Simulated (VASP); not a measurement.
# ZrHg (P4/mmm) in VASP: further runs, part 2 of 2

VASP 6.6.1. The steps go on from the part before.

## (4) Single point, PBEsol (21.06 Å³/atom)

This run uses another cell than the first one, of 21.06 Å³/atom.

Input file INCAR:

```
  ALGO = Normal
  EDIFF = 1E-6
  ENCUT = 520
  GGA = PS
  ISIF = 2
  ISMEAR = -1
  LASPH = True
  LCHARG = False
  LREAL = False
  LWAVE = False
  NBANDS = 19
  NELM = 60
  PREC = Accurate
  SIGMA = 0.03
```

Input file KPOINTS:

```
k-points
0
Gamma
  13 13 10
```

Input file POSCAR:

```
ZrHg
1.0
    3.1678416670      0.0000000000      0.0000000000
    0.0000000000      3.1678416670      0.0000000000
    0.0000000000      0.0000000000      4.1976166989
Zr Hg
1 1
Direct
    0.5000000000      0.5000000000      0.5000000000
    0.0000000000      0.0000000000      0.0000000000
```

Potentials or basis: VASP PAW PBE potentials, release 64 (Zr_sv, Hg).

Run with:

```console
$ cat potpaw_PBE.64/Zr_sv/POTCAR potpaw_PBE.64/Hg/POTCAR > POTCAR
$ mpirun -np 1 vasp_std > vasp.out
```

OUTCAR:

```text
EDIFF = 1E-6
   ENCUT = 520
   GGA = PS
   ISIF = 2
   ISMEAR = -1
   LASPH = True
   LREAL = False
   NELM = 60
   PREC = Accurate

 ion  position               nearest neighbor table
   1  0.500  0.500  0.500-   2 3.07   2 3.07   2 3.07   2 3.07   2 3.07   2 3.07   2 3.07   2 3.07

   2  0.000  0.000  0.000-   1 3.07   1 3.07   1 3.07   1 3.07   1 3.07   1 3.07   1 3.07   1 3.07

  LATTYP: Found a simple tetragonal cell.
 ALAT       =     3.1678416670
 C/A-ratio  =     1.3250714967

  Lattice vectors:

 A1 = (   3.1678416670,   0.0000000000,   0.0000000000)
 A2 = (   0.0000000000,   3.1678416670,   0.0000000000)
 A3 = (   0.0000000000,   0.0000000000,   4.1976166989)

Analysis of symmetry for initial positions (statically):
=====================================================================
 Subroutine PRICEL returns:
 Original cell was already a primitive cell.

 Routine SETGRP: Setting up the symmetry group for a
 simple tetragonal supercell.

 Subroutine GETGRP returns: Found 16 space group operations
 (whereof 16 operations were pure point group operations)
 out of a pool of 16 trial point group operations.

The static configuration has the point symmetry D_4h.

Analysis of symmetry for dynamics (positions and initial velocities):
=====================================================================
 Subroutine PRICEL returns:
 Original cell was already a primitive cell.

 Routine SETGRP: Setting up the symmetry group for a
 simple tetragonal supercell.

 Subroutine GETGRP returns: Found 16 space group operations
 (whereof 16 operations were pure point group operations)
 out of a pool of 16 trial point group operations.

The dynamic configuration has the point symmetry D_4h.

 Subroutine INISYM returns: Found 16 space group operations
 (whereof 16 operations are pure point group operations),
 and found     1 'primitive' translations
[... 103 lines left out ...]
   POTIM  = 0.5000    time-step for ionic-motion
   TEBEG  =    0.0;   TEEND  =   0.0 temperature during run
   PSTRESS=    0.0 pullay stress
   NELECT =      24.0000    total number of electrons
   NUPDOWN=      -1.0000    fix difference up-down
   EMIN   =  10.00;   EMAX   =-10.00  energy-range for DOS
   EFERMI =   0.00;   METHOD = LEGACY
   ISMEAR =    -1;   SIGMA  =   0.03  broadening in eV -4-tet -1-fermi 0-gaus
   EFERMI_NEDOS =   21; number of points for ismear=-14 and -15
   IALGO  =     38    algorithm
   IMIX   =      4    mixing-type and parameters
     AMIX     =   0.40;   BMIX     =  1.00
     AMIX_MAG =   1.60;   BMIX_MAG =  1.00
  volume/ion in A,a.u.               =      21.06       142.13
  Fermi-wavevector in a.u.,A,eV,Ry     =   1.357173  2.564686 25.060838  1.841920
  Thomas-Fermi vector in A             =   2.484114
   LORBIT       =      0    0 simple, 1 ext, 2 COOP (PROOUT), +10 PAW based schemes
   GGA     = PS    functional components
   LHFCALC =     F    Hartree Fock is set to
   AEXX    =    0.0000 exact exchange contribution
   IVDW    =     0    specifies the selected vdW correction
   LEPSILON=     F    determine dielectric tensor
   LRPA    =     F    only Hartree local field effects (RPA)
 non-spin polarized calculation
  energy-cutoff  :      520.00
  volume of cell :       42.12
 maximum number of plane-waves:      1156
 NGX is ok and might be reduce to    24
   NGX = 11   NGY = 11   NGZ = 15

 number of electron      24.0000003 magnetization

 Free energy of the ion-electron system (eV)
  ---------------------------------------------------
  ext. energy  EPLUGINS =         0.00000000
  ---------------------------------------------------
  free energy    TOTEN  =       -10.24389528 eV

  energy without entropy =      -10.23708527  energy(sigma->0) =      -10.24049027

 E-fermi :   6.8575     XC(G=0): -11.7134

 val. band max:        6.8534127161   @ k =   0.3077   0.2308   0.2000
 cond. band min:       6.8602879828   @ k =   0.3077   0.1538   0.0000
 fundamental gap:      0.0068752667
 Fermi energy:         6.8575009006

 k-point     1 :       0.0000    0.0000    0.0000
  band No.  band energies     occupation
      1     -42.0298      2.00000
      2     -20.1936      2.00000
      3     -19.7443      2.00000
      4     -19.7443      2.00000
      5      -1.9150      2.00000
      6      -1.2809      2.00000
[... 505 lines left out ...]
      6      -0.8038      2.00000
[... 11 lines left out ...]
     18      15.0453      0.00000
     19      16.2138      0.00000

 [... further k-points ...]
[... 5 lines left out ...]
  --------------------------------------------------------------------------------------
  -------------------------------------------------------------------------------------
  Total       -0.7475482     -0.7475482     -0.4673913      0.0000000     -0.0000000      0.0000000
  in kB      -28.4328273    -28.4328273    -17.7771238      0.0000000     -0.0000000      0.0000000
  external PRESSURE =     -24.8809261 kB  Pullay stress =       0.0000000 kB

 VOLUME and BASIS-vectors are now :
 -----------------------------------------------------------------------------
  energy-cutoff  :      520.00
  volume of cell :       42.12
      direct lattice vectors                 reciprocal lattice vectors
     3.167841667  0.000000000  0.000000000     0.315672343  0.000000000  0.000000000
     0.000000000  3.167841667  0.000000000     0.000000000  0.315672343  0.000000000
     0.000000000  0.000000000  4.197616699     0.000000000  0.000000000  0.238230423

 POSITION                                       TOTAL-FORCE (eV/Angst)
 -----------------------------------------------------------------------------------
      1.58392      1.58392      2.09881         0.000000      0.000000      0.000000
      0.00000      0.00000      0.00000         0.000000      0.000000      0.000000
 -----------------------------------------------------------------------------------
    total drift:                                0.000000      0.000000     -0.000000

  FREE ENERGIE OF THE ION-ELECTRON SYSTEM (eV)
  ---------------------------------------------------
  free  energy   TOTEN  =       -10.2438952756 eV

  energy  without entropy=      -10.2370852652  energy(sigma->0) =      -10.24049027
```

Run time: 31 s. Hardware: 1 thread of Intel Xeon 8481C, shared host; peak memory 0.26 GiB.

Results:

```
Free energy            : -10.2439 eV
Pressure               : -2.5 GPa
Band gap on the k mesh : zero (bands 12 and 13 overlap by 1.34 eV)
```

Caveat: the PAW data sets were made with another functional, which shifts forces and pressure a little; spin-orbit coupling is left out, which moves the levels of the heavy elements.

## (5) Single point, PBEsol (21.89 Å³/atom)

This run uses another cell than the first one, of 21.89 Å³/atom.

Input file INCAR:

```
SYSTEM = ZrHg
PREC = Accurate
ENCUT = 520
EDIFF = 1E-6
ISMEAR = -1
SIGMA = 0.03
LREAL = .False.
LASPH = .True.
NELM = 60
ALGO = Normal
ISIF = 2
LWAVE = .False.
LCHARG = .True.
GGA = PS
LELF = .True.
LVHAR = .True.
NBANDS = 19
```

Input file KPOINTS:

```
Automatic mesh
0
Gamma
  13 13 10
  0 0 0
```

Input file POSCAR:

```
ZrHg
1.0
    3.2087215522      0.0000000000      0.0000000000
    0.0000000000      3.2087215522      0.0000000000
    0.0000000000      0.0000000000      4.2517854695
Zr Hg
1 1
Direct
    0.5000000000      0.5000000000      0.5000000000
    0.0000000000      0.0000000000      0.0000000000
```

Run with:

```console
$ cat potpaw_PBE.64/Zr_sv/POTCAR potpaw_PBE.64/Hg/POTCAR > POTCAR
$ mpirun -np 1 vasp_std > vasp.out
```

Run time: 30 s. Hardware: 1 thread of Intel Xeon 8481C, shared host; peak memory 0.26 GiB.

It converged, with:

- Free energy: -10.1994 eV
- Pressure: -6.2 GPa
- Band gap on the k mesh: zero (bands 12 and 13 overlap by 1.24 eV)

Stress tensor (GPa, compression positive):
```
-6.40  0.00  0.00
 0.00 -6.40  0.00
 0.00  0.00 -5.86
```

Levels at points of the mesh, in eV from the Fermi level:
| k point | band 8 | band 9 | band 10 | band 11 | band 12 | band 13 | band 14 | band 15 | band 16 | band 17 |
| --- | --- | --- | --- | --- | --- | --- | --- | --- | --- | --- |
| (0.00, 0.00, 0.00) | -6.92 | -6.92 | -6.54 | -0.72 | -0.52 | 1.58 | 3.11 | 3.11 | 4.03 | 7.52 |
| (0.00, 0.00, 0.50) | -6.84 | -6.52 | -6.09 | -4.31 | -1.02 | 1.34 | 1.81 | 1.81 | 3.93 | 11.32 |

Caveat: the cell stands under tension; the PAW data sets were made with another functional, which shifts forces and pressure a little; spin-orbit coupling is left out, which moves the levels of the heavy elements.

## (6) The runs side by side

```tsv
cell	gap on the mesh (eV)	pressure (GPa)
a = 3.104, b = 3.104, c = 4.114 Å, 2 atoms	none	5.0
a = 3.136, b = 3.136, c = 4.156 Å, 2 atoms	none	0.9
a = 3.168, b = 3.168, c = 4.198 Å, 2 atoms	none	-2.5
a = 3.209, b = 3.209, c = 4.252 Å, 2 atoms	none	-6.2
```

Alike in all rows: task single point; level PBEsol; potentials or basis VASP PAW PBE potentials, release 64 (Zr_sv, Hg); no spin polarisation; k mesh 13 × 13 × 10; cutoff (eV) 520; smearing fermi-dirac 0.03 eV.

Caveats: the PAW data sets were made with another functional, which shifts forces and pressure a little; spin-orbit coupling is left out, which moves the levels of the heavy elements; the cell stands under pressure (at least some runs); the cell stands under tension (at least some runs).

Absolute energies hang on the potentials; compare differences alone.
